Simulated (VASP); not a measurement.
# TiPd (Pm-3m) in VASP: single point with PBEsol

Aim: the single point of TiPd with PBEsol.

Everything below comes from runs of VASP 6.6.1. Logs are shortened: lines on timing, memory, paths and dates and some standing lists are left out, and cuts for length are marked.

## (1) The cell of the first run

It takes space group Pm-3m (No. 221, cubic). Conventional cell: a = 3.242 Å, b = 3.242 Å, c = 3.242 Å, α = 90.00°, β = 90.00°, γ = 90.00°. Ti (site symmetry m-3m) is surrounded by 8 Pd at 2.81 Å. Pd (site symmetry m-3m) has 8 Ti at 2.81 Å as nearest neighbours.

## (2) Single point, PBEsol (volume scaled by 1.06)

The input, INCAR:

```
PREC = Accurate ; ENCUT = 520
EDIFF = 1E-6 ; ISMEAR = -1
SIGMA = 0.08 ; LREAL = False
LASPH = True ; NELM = 60
ALGO = Normal ; ISIF = 2
LWAVE = False ; LCHARG = False
GGA = PS ; NBANDS = 18
```

The input, KPOINTS:

```
Automatic mesh
0
Gamma
  13 13 13
```

The input, POSCAR:

```
TiPd
1.0
    3.2423687753      0.0000000000      0.0000000000
    0.0000000000      3.2423687753      0.0000000000
    0.0000000000      0.0000000000      3.2423687753
Ti Pd
1 1
Direct
    0.5000000000      0.5000000000      0.5000000000
    0.0000000000      0.0000000000      0.0000000000
```

Potentials or basis: VASP PAW PBE potentials, release 64 (Ti_sv, Pd).

Launch:

```
$ cat potpaw_PBE.64/Ti_sv/POTCAR potpaw_PBE.64/Pd/POTCAR > POTCAR
$ mpirun -np 1 vasp_std > vasp.out
```

OUTCAR:

```text
PREC = Accurate
   ENCUT = 520
   EDIFF = 1E-6
   ISMEAR = -1
   LREAL = False
   LASPH = True
   NELM = 60
   ISIF = 2
   GGA = PS

 ion  position               nearest neighbor table
   1  0.500  0.500  0.500-   2 2.81   2 2.81   2 2.81   2 2.81   2 2.81   2 2.81   2 2.81   2 2.81

   2  0.000  0.000  0.000-   1 2.81   1 2.81   1 2.81   1 2.81   1 2.81   1 2.81   1 2.81   1 2.81

  LATTYP: Found a simple cubic cell.
 ALAT       =     3.2423687753

  Lattice vectors:

 A1 = (   3.2423687753,   0.0000000000,   0.0000000000)
 A2 = (   0.0000000000,   3.2423687753,   0.0000000000)
 A3 = (   0.0000000000,   0.0000000000,   3.2423687753)

Analysis of symmetry for initial positions (statically):
=====================================================================
 Subroutine PRICEL returns:
 Original cell was already a primitive cell.

 Routine SETGRP: Setting up the symmetry group for a
 simple cubic supercell.

 Subroutine GETGRP returns: Found 48 space group operations
 (whereof 48 operations were pure point group operations)
 out of a pool of 48 trial point group operations.

The static configuration has the point symmetry O_h .

Analysis of symmetry for dynamics (positions and initial velocities):
=====================================================================
 Subroutine PRICEL returns:
 Original cell was already a primitive cell.

 Routine SETGRP: Setting up the symmetry group for a
 simple cubic supercell.

 Subroutine GETGRP returns: Found 48 space group operations
 (whereof 48 operations were pure point group operations)
 out of a pool of 48 trial point group operations.

The dynamic configuration has the point symmetry O_h .

 Subroutine INISYM returns: Found 48 space group operations
 (whereof 48 operations are pure point group operations),
 and found     1 'primitive' translations

----------------------------------------------------------------------------------------

                                     Primitive cell

  volume of cell :      34.0869

  direct lattice vectors                    reciprocal lattice vectors
     3.242368775  0.000000000  0.000000000     0.308416491  0.000000000  0.000000000
     0.000000000  3.242368775  0.000000000     0.000000000  0.308416491  0.000000000
     0.000000000  0.000000000  3.242368775     0.000000000  0.000000000  0.308416491

  length of vectors
     3.242368775  3.242368775  3.242368775     0.308416491  0.308416491  0.308416491

[... 79 lines left out ...]
   NELM   =     60;   NELMIN=  2; NELMDL= -5     # of ELM steps
   EDIFF  = 0.1E-05   stopping-criterion for ELM
   LREAL  =      F    real-space projection
   EDIFFG = 0.1E-04   stopping-criterion for IOM
   NSW    =      0    number of steps for IOM
   IBRION =     -1    ionic relax: 0-MD 1-quasi-New 2-CG
   NFREE  =      0    steps in history (QN), initial steepest desc. (CG)
   ISIF   =      2    stress and relaxation
   ISYM   =      2    0-nonsym 1-usesym 2-fastsym
   POTIM  = 0.5000    time-step for ionic-motion
   TEBEG  =    0.0;   TEEND  =   0.0 temperature during run
   PSTRESS=    0.0 pullay stress
   NELECT =      22.0000    total number of electrons
   NUPDOWN=      -1.0000    fix difference up-down
   EMIN   =  10.00;   EMAX   =-10.00  energy-range for DOS
   EFERMI =   0.00;   METHOD = LEGACY
   ISMEAR =    -1;   SIGMA  =   0.08  broadening in eV -4-tet -1-fermi 0-gaus
   EFERMI_NEDOS =   21; number of points for ismear=-14 and -15
   IALGO  =     38    algorithm
   IMIX   =      4    mixing-type and parameters
     AMIX     =   0.40;   BMIX     =  1.00
     AMIX_MAG =   1.60;   BMIX_MAG =  1.00
  volume/ion in A,a.u.               =      17.04       115.01
  Fermi-wavevector in a.u.,A,eV,Ry     =   1.414773  2.673533 27.233171  2.001582
  Thomas-Fermi vector in A             =   2.536280
   LORBIT       =      0    0 simple, 1 ext, 2 COOP (PROOUT), +10 PAW based schemes
   GGA     = PS    functional components
   LHFCALC =     F    Hartree Fock is set to
   AEXX    =    0.0000 exact exchange contribution
   IVDW    =     0    specifies the selected vdW correction
   LEPSILON=     F    determine dielectric tensor
   LRPA    =     F    only Hartree local field effects (RPA)
 non-spin polarized calculation
  energy-cutoff  :      520.00
  volume of cell :       34.09
 maximum number of plane-waves:       935
   NGX = 13   NGY = 13   NGZ = 13

 number of electron      21.9999998 magnetization

 Free energy of the ion-electron system (eV)
  ---------------------------------------------------
  ext. energy  EPLUGINS =         0.00000000
  ---------------------------------------------------
  free energy    TOTEN  =       -15.12928343 eV

  energy without entropy =      -15.05989981  energy(sigma->0) =      -15.09459162

 E-fermi :   8.6989     XC(G=0): -12.1277

 val. band max:        8.6786468389   @ k =   0.3846   0.3846   0.0769
 cond. band min:       8.6995034298   @ k =   0.3077   0.1538   0.0769
 fundamental gap:      0.0208565909
 Fermi energy:         8.6989134777

 k-point     1 :       0.0000    0.0000    0.0000
  band No.  band energies     occupation
      1     -48.7100      2.00000
      2     -24.9613      2.00000
      3     -24.9613      2.00000
      4     -24.9613      2.00000
      5       1.6938      2.00000
      6       4.0040      2.00000
[... 481 lines left out ...]
      5       3.9659      2.00000
      6       4.3136      2.00000
[... 10 lines left out ...]
     17      15.9535      0.00000
     18      18.7858      0.00000

 [... further k-points ...]

------------------------ aborting loop because EDIFF is reached ----------------------------------------

  FORCE on cell =-STRESS in cart. coord.  units (eV):
  Direction    XX          YY          ZZ          XY          YZ          ZX
  --------------------------------------------------------------------------------------
  -------------------------------------------------------------------------------------
  Total       -2.9604982     -2.9604982     -2.9604982      0.0000000      0.0000000     -0.0000000
  in kB     -139.1515859   -139.1515859   -139.1515859      0.0000000      0.0000000     -0.0000000
  external PRESSURE =    -139.1515859 kB  Pullay stress =       0.0000000 kB

 VOLUME and BASIS-vectors are now :
 -----------------------------------------------------------------------------
  energy-cutoff  :      520.00
  volume of cell :       34.09
      direct lattice vectors                 reciprocal lattice vectors
     3.242368775  0.000000000  0.000000000     0.308416491  0.000000000  0.000000000
     0.000000000  3.242368775  0.000000000     0.000000000  0.308416491  0.000000000
     0.000000000  0.000000000  3.242368775     0.000000000  0.000000000  0.308416491

 POSITION                                       TOTAL-FORCE (eV/Angst)
 -----------------------------------------------------------------------------------
      1.62118      1.62118      1.62118         0.000000      0.000000      0.000000
      0.00000      0.00000      0.00000         0.000000      0.000000      0.000000
 -----------------------------------------------------------------------------------
    total drift:                                0.000000      0.000000     -0.000000

  FREE ENERGIE OF THE ION-ELECTRON SYSTEM (eV)
  ---------------------------------------------------
  free  energy   TOTEN  =       -15.1292834334 eV

  energy  without entropy=      -15.0598998120  energy(sigma->0) =      -15.09459162
```

Run time: 20 s. Hardware: 1 thread of Intel Xeon Platinum 8488C (Sapphire Rapids), shared host; peak memory 0.17 GiB.

What came out:

```
Free energy            : -15.1293 eV
Pressure               : -13.9 GPa
Band gap on the k mesh : none (metal or under the smearing width)
```

Caveat: the PAW data sets were made with another functional, which shifts forces and pressure a little.
